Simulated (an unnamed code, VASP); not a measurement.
# WN2 in two plane-wave programs

Aim: how closely do two programs agree when they are given the same cell, functional and k mesh? The cell comes out of the VASP series on this material, whose earlier steps may have relaxed, scaled or displaced it; both programs get it as it stands.

Main program and level: unnamed code; plane waves, with VASP 6.6.1 beside it; zone-centre phonons at LDA.

### Step 1. The starting structure

The structure is hexagonal, space group P-6m2 (No. 187). The conventional cell has a = 2.916 Å, b = 2.916 Å, c = 3.901 Å, α = 90.00°, β = 90.00°, γ = 120.00°. Nearest to W lie 6 N at 2.09 Å. Nearest to N lie 1 N at 1.41 Å and 3 W at 2.09 Å. Farther neighbours and most contacts between anions are not listed.

### Step 2. VASP: zone-centre phonons, LDA

Second derivatives magnify differences that forces hide, and they need a tight electronic threshold.

Lines of VASP's logs that name or quote its potential files are left out.

File INCAR:

```
SYSTEM = WN2
PREC = Accurate
ENCUT = 520
EDIFF = 1E-08
NELM = 100
ISMEAR = 0
SIGMA = 0.02
LREAL = .FALSE.
ALGO = Normal
GGA = CA
NBANDS = 14
LASPH = .TRUE.
LORBIT = 11
LWAVE = .FALSE.
LCHARG = .FALSE.
KPAR = 4
IBRION = 8
LEPSILON = .TRUE.
```

File POSCAR:

```
WN2
1.0
    2.9164120520      0.0000000000      0.0000000000
   -1.4582060260      2.5256869250      0.0000000000
    0.0000000000      0.0000000000      3.9011090000
W N
1 2
Direct
    0.6666666670      0.3333333330      0.5000000000
    0.0000000000      0.0000000000      0.8186871554
    0.0000000000      0.0000000000      0.1813128446
```

File KPOINTS:

```
Automatic mesh
0
Gamma
16 16 10
0 0 0
```

The projector-augmented-wave data sets are W and N (LDA family, release 64).

Started as:

```bash
> mpirun -np 4 vasp_std
```

Numbers of over 12 decimals in the logs are rounded to 6 here.

Output:

```text
[banner, memory and clock lines left out]
running    4 mpi-ranks, on    1 nodes
 distrk:  each k-point on    1 cores,    4 groups
 distr:  one band on    1 cores,    1 groups

 POSCAR found type information on POSCAR W N
 POSCAR found :  2 types and       3 ions
 LDA part: xc-table for (Slater(with rela. corr.)+CA(PZ))
 , standard interpolation
 POSCAR, INCAR and KPOINTS ok, starting setup
 FFT: planning ... GRIDC
 FFT: planning ... GRID_SOFT
 FFT: planning ... GRID
 WAVECAR not read
 entering main loop
       N       E                     dE             d eps       ncg     rms          rms(c)
DAV:   1     0.495139266534E+02    0.49514E+02   -0.78677E+03  5048   0.107E+03
DAV:   2    -0.339666349008E+02   -0.83481E+02   -0.76071E+02  6642   0.240E+02
DAV:   3    -0.374258691290E+02   -0.34592E+01   -0.34165E+01  6164   0.471E+01
DAV:   4    -0.374504472243E+02   -0.24578E-01   -0.24561E-01  5926   0.420E+00
DAV:   5    -0.374507103907E+02   -0.26317E-03   -0.26312E-03  6024   0.360E-01    0.369E+01
DAV:   6    -0.344169356664E+02    0.30338E+01   -0.88164E+00  5994   0.274E+01    0.120E+01
DAV:   7    -0.340810403991E+02    0.33590E+00   -0.12929E+00  5984   0.121E+01    0.115E+01
DAV:   8    -0.339947762616E+02    0.86264E-01   -0.18125E-01  6264   0.440E+00    0.186E+00
DAV:   9    -0.339890061715E+02    0.57701E-02   -0.23844E-02  5868   0.141E+00    0.692E-01
DAV:  10    -0.339886801648E+02    0.32601E-03   -0.15180E-03  6432   0.302E-01    0.684E-02
DAV:  11    -0.339886796821E+02    0.48266E-06   -0.55532E-05  5952   0.589E-02    0.495E-02
DAV:  12    -0.339886803185E+02   -0.63637E-06   -0.66476E-06  6576   0.215E-02    0.270E-03
DAV:  13    -0.339886802403E+02    0.78203E-07   -0.53502E-07  5802   0.696E-03    0.301E-03
DAV:  14    -0.339886802421E+02   -0.18088E-08   -0.42954E-08  6582   0.172E-03
   1 F= -.33988680E+02 E0= -.33988680E+02  d E =-.298066E-29
 Linear response reoptimize wavefunctions to high precision
DAV:   1    -0.339886802422E+02   -0.14052E-09   -0.14150E-09  4504   0.427E-04
DAV:   2    -0.339886802422E+02   -0.30468E-10   -0.35863E-10  2682   0.189E-04
 Linear response G [H, r] |phi>, progress :
  Direction:   1
       N       E                     dE             d eps       ncg     rms
RMM:   1    -0.752474125589E+02   -0.75247E+02    0.17883E+01 12419   0.824E+01
RMM:   2    -0.722027936425E+02    0.30446E+01   -0.51845E+00  8205   0.198E+01
RMM:   3    -0.722407404035E+02   -0.37947E-01   -0.58366E-02  8313   0.160E+00
RMM:   4    -0.722415322655E+02   -0.79186E-03   -0.12844E-03  8512   0.238E-01
RMM:   5    -0.722415476380E+02   -0.15372E-04   -0.26492E-05  8525   0.330E-02
RMM:   6    -0.722415485344E+02   -0.89640E-06    0.23139E-06  8562   0.549E-03
RMM:   7    -0.722415488170E+02   -0.28262E-06    0.62678E-07  8068   0.891E-04
RMM:   8    -0.722415488642E+02   -0.47201E-07    0.13291E-07  6468   0.188E-04
RMM:   9    -0.722415489177E+02   -0.53560E-07    0.40961E-06  5251   0.779E-05
RMM:  10    -0.722415489207E+02   -0.29717E-08   -0.10833E-06  4490   0.679E-05
RMM:  11    -0.722415489205E+02    0.24403E-09    0.82257E-07  4293   0.680E-05
RMM:  12    -0.722415489205E+02    0.65654E-11   -0.56797E-07  3099   0.674E-05
RMM:  13    -0.722415489203E+02    0.18494E-09    0.53731E-07  2386   0.672E-05
 Linear response G [H, r] |phi>, progress :
  Direction:   2
       N       E                     dE             d eps       ncg     rms
RMM:   1    -0.749759929273E+02   -0.74976E+02   -0.52942E+00 12195   0.815E+01
RMM:   2    -0.713028750037E+02    0.36731E+01   -0.46456E+00  8026   0.191E+01
RMM:   3    -0.713381928687E+02   -0.35318E-01   -0.50875E-02  8291   0.149E+00
RMM:   4    -0.713389850755E+02   -0.79221E-03   -0.71710E-04  8500   0.216E-01
RMM:   5    -0.713390301342E+02   -0.45059E-04    0.27107E-05  8583   0.291E-02
RMM:   6    -0.713390346748E+02   -0.45406E-05    0.12518E-05  8548   0.468E-03
RMM:   7    -0.713390357322E+02   -0.10574E-05    0.30225E-06  7913   0.741E-04
RMM:   8    -0.713390360036E+02   -0.27137E-06   -0.11634E-08  6255   0.161E-04
RMM:   9    -0.713390360017E+02    0.18767E-08    0.47473E-06  5189   0.745E-05
RMM:  10    -0.713390360315E+02   -0.29778E-07   -0.32977E-06  4493   0.688E-05
RMM:  11    -0.713390360362E+02   -0.46826E-08    0.19014E-06  4382   0.694E-05
RMM:  12    -0.713390360353E+02    0.87648E-09   -0.12385E-06  3188   0.683E-05
 Linear response G [H, r] |phi>, progress :
  Direction:   3
       N       E                     dE             d eps       ncg     rms
RMM:   1    -0.857385947656E+02   -0.85739E+02   -0.85923E+01 13466   0.765E+01
RMM:   2    -0.718614828484E+02    0.13877E+02   -0.63099E+00  8042   0.207E+01
RMM:   3    -0.718798154304E+02   -0.18333E-01   -0.83193E-02  8390   0.148E+00
RMM:   4    -0.718795127018E+02    0.30273E-03   -0.52411E-03  8603   0.187E-01
RMM:   5    -0.718792623161E+02    0.25039E-03   -0.15575E-03  8648   0.252E-02
RMM:   6    -0.718791327026E+02    0.12961E-03   -0.21885E-04  8542   0.407E-03
[...]
RMM:   6    -0.887313550211E+00    0.91935E-08   -0.67999E-08  5974   0.286E-04
 change of polarisation eV/A/(eV/A) component  3 :    -0.262    -0.327     1.775
 dielectric tensor                  component  3 :    -1.652    -2.056    12.175
 Linear response to external field, progress :
  Direction:   1
[...]
RMM:   5    -0.822087927205E+00   -0.11234E-01   -0.70907E-03 12033   0.566E-01    0.659E-02
RMM:   6    -0.822897392009E+00   -0.80946E-03   -0.22986E-04 12317   0.107E-01    0.204E-02
RMM:   7    -0.823389630492E+00   -0.49224E-03   -0.18520E-05 12422   0.204E-02    0.402E-03
RMM:   8    -0.823406649076E+00   -0.17019E-04   -0.19304E-06 12944   0.397E-03    0.915E-04
RMM:   9    -0.823409611666E+00   -0.29626E-05    0.29916E-07 12693   0.940E-04    0.179E-04
RMM:  10    -0.823410923507E+00   -0.13118E-05   -0.21362E-07 12585   0.275E-04    0.104E-04
RMM:  11    -0.823411946051E+00   -0.10225E-05    0.20926E-08 10261   0.100E-04    0.120E-05
RMM:  12    -0.823411828729E+00    0.11732E-06   -0.16205E-08  5143   0.253E-05    0.370E-06
 change of polarisation eV/A/(eV/A) component  3 :    -0.079    -0.339     1.593
 dielectric tensor                  component  3 :    -0.496    -2.134    11.031
 Linear response DOF=           4
 Linear response progress:
  Degree of freedom:   1/  4
       N       E                     dE             d eps       ncg     rms          rms(c)
RMM:   1    -0.109403170573E+00   -0.10940E+00   -0.91318E-02 46491   0.189E+00
RMM:   2    -0.104626220346E+00    0.47770E-02   -0.28490E-03 33258   0.404E-01    0.285E-01
RMM:   3    -0.103870350012E+00    0.75587E-03   -0.24621E-04 34785   0.101E-01    0.171E-01
RMM:   4    -0.103607852048E+00    0.26250E-03   -0.42375E-04 34203   0.130E-01    0.196E-02
RMM:   5    -0.103652950123E+00   -0.45098E-04   -0.88597E-06 36558   0.149E-02    0.302E-03
RMM:   6    -0.103658547171E+00   -0.55970E-05   -0.23405E-07 36385   0.147E-03    0.790E-04
RMM:   7    -0.103659541858E+00   -0.99469E-06   -0.41672E-08 37603   0.745E-04    0.118E-04
RMM:   8    -0.103659320881E+00    0.22098E-06   -0.71141E-08 37551   0.109E-04    0.486E-05
RMM:   9    -0.103659151374E+00    0.16951E-06   -0.74815E-08 38336   0.446E-05    0.739E-06
RMM:  10    -0.103659144354E+00    0.70197E-08   -0.25563E-08 37141   0.825E-06    0.373E-06
 first order change of Fermi-energy   0.40970E-04
 force on displaced ion       1 direction 1 : -27.572  -0.000   0.000
 Born effective charge ion    1 direction 1 :   0.340   0.001   0.000
 Linear response progress:
  Degree of freedom:   2/  4
       N       E                     dE             d eps       ncg     rms          rms(c)
RMM:   1    -0.131123814506E+00   -0.13112E+00   -0.16025E-02 18146   0.220E+00
RMM:   2    -0.125053095174E+00    0.60707E-02   -0.41913E-03 11306   0.520E-01    0.224E-01
RMM:   3    -0.123617997080E+00    0.14351E-02   -0.15903E-03 11428   0.262E-01    0.107E-01
RMM:   4    -0.123310932996E+00    0.30706E-03   -0.31309E-04 11891   0.979E-02    0.582E-02
RMM:   5    -0.123309548945E+00    0.13841E-05   -0.20836E-04 11879   0.878E-02    0.146E-02
RMM:   6    -0.123408714887E+00   -0.99166E-04   -0.43091E-06 12470   0.138E-02    0.107E-03
RMM:   7    -0.123410443620E+00   -0.17287E-05    0.28948E-07 12497   0.174E-03    0.586E-04
RMM:   8    -0.123410238518E+00    0.20510E-06    0.45140E-07 12921   0.454E-04    0.710E-05
RMM:   9    -0.123410416843E+00   -0.17832E-06    0.61522E-08 12682   0.981E-05    0.297E-05
RMM:  10    -0.123410474069E+00   -0.57226E-07    0.28747E-08 12811   0.488E-05    0.125E-05
RMM:  11    -0.123410422370E+00    0.51699E-07    0.23058E-08 12829   0.193E-05    0.295E-06
RMM:  12    -0.123410423144E+00   -0.77365E-09    0.86666E-09 12301   0.429E-06    0.768E-07
 first order change of Fermi-energy  -0.81602E-04
 force on displaced ion       1 direction 3 :   0.000  -0.000 -48.243
 Born effective charge ion    1 direction 3 :   0.000  -0.000  -0.500
 Linear response progress:
  Degree of freedom:   3/  4
       N       E                     dE             d eps       ncg     rms          rms(c)
RMM:   1    -0.230818632146E+00   -0.23082E+00    0.84127E-02 79307   0.325E+00
RMM:   2    -0.224347463223E+00    0.64712E-02   -0.55988E-03 56325   0.594E-01    0.235E-01
RMM:   3    -0.225257607733E+00   -0.91014E-03   -0.32416E-04 54186   0.125E-01    0.134E-01
RMM:   4    -0.226557932516E+00   -0.13003E-02   -0.23205E-04 51130   0.107E-01    0.245E-02
RMM:   5    -0.226539969653E+00    0.17963E-04   -0.84209E-06 59666   0.226E-02    0.221E-03
RMM:   6    -0.226536640531E+00    0.33291E-05   -0.28852E-07 62693   0.225E-03    0.854E-04
RMM:   7    -0.226534483981E+00    0.21565E-05   -0.20450E-07 61447   0.588E-04    0.157E-04
RMM:   8    -0.226534351023E+00    0.13296E-06    0.15556E-08 62373   0.117E-04    0.412E-05
RMM:   9    -0.226534113773E+00    0.23725E-06    0.26927E-08 62552   0.388E-05    0.783E-06
RMM:  10    -0.226534093049E+00    0.20723E-07    0.69108E-09 63538   0.853E-06    0.370E-06
RMM:  11    -0.226534092817E+00    0.23202E-09    0.13653E-09 55971   0.342E-06    0.795E-07
 first order change of Fermi-energy  -0.49119E-05
 force on displaced ion       2 direction 1 : -17.441   0.000   0.000
 Born effective charge ion    2 direction 1 :  -0.170  -0.000   0.000
 Linear response progress:
  Degree of freedom:   4/  4
       N       E                     dE             d eps       ncg     rms          rms(c)
RMM:   1    -0.232160384616E+00   -0.23216E+00    0.27849E-01 16885   0.350E+00
RMM:   2    -0.229295553732E+00    0.28648E-02   -0.66729E-03 11723   0.676E-01    0.507E-01
RMM:   3    -0.229774417009E+00   -0.47886E-03   -0.16458E-03 12071   0.250E-01    0.352E-01
RMM:   4    -0.230214342558E+00   -0.43993E-03   -0.21319E-04 11966   0.916E-02    0.152E-01
RMM:   5    -0.230843868689E+00   -0.62953E-03   -0.11131E-04 11637   0.730E-02    0.144E-02
RMM:   6    -0.230761568241E+00    0.82300E-04   -0.38171E-06 12332   0.138E-02    0.524E-03
RMM:   7    -0.230745037284E+00    0.16531E-04   -0.24011E-07 12416   0.305E-03    0.186E-03
RMM:   8    -0.230740575425E+00    0.44619E-05   -0.83514E-08 12430   0.171E-03    0.560E-04
RMM:   9    -0.230740512703E+00    0.62723E-07    0.50251E-08 12632   0.488E-04    0.150E-04
RMM:  10    -0.230740239011E+00    0.27369E-06   -0.95073E-10 12903   0.990E-05    0.117E-05
RMM:  11    -0.230740217829E+00    0.21182E-07   -0.24831E-09 13072   0.179E-05    0.485E-06
RMM:  12    -0.230740247911E+00   -0.30082E-07   -0.29830E-10 12522   0.598E-06    0.220E-06
RMM:  13    -0.230740246362E+00    0.15484E-08    0.12317E-10  8040   0.118E-06    0.430E-07
 first order change of Fermi-energy  -0.29968E+01
 force on displaced ion       2 direction 3 :   0.000   0.000 -41.156
 Born effective charge ion    2 direction 3 :   0.000   0.000   0.250
 Born effective charges drift removed
 Linear response finished
```

Hardware: 4 MPI ranks of Intel Xeon Platinum 8488C (Sapphire Rapids), shared host.

[end of part 1 of 2]

[Lines on the potential files, build, host, timing and source positions are cut from VASP's logs without a mark.]

[Logs are printed without paths, hosts, clocks, repeated set-up lines and the standing remarks that a program may print on its own settings, such as how far it seeks lower states.]

[Hosts, paths, dates, database ids (printed as entryN), source tags and the programs' standing remarks are cut or masked in the printed files.]
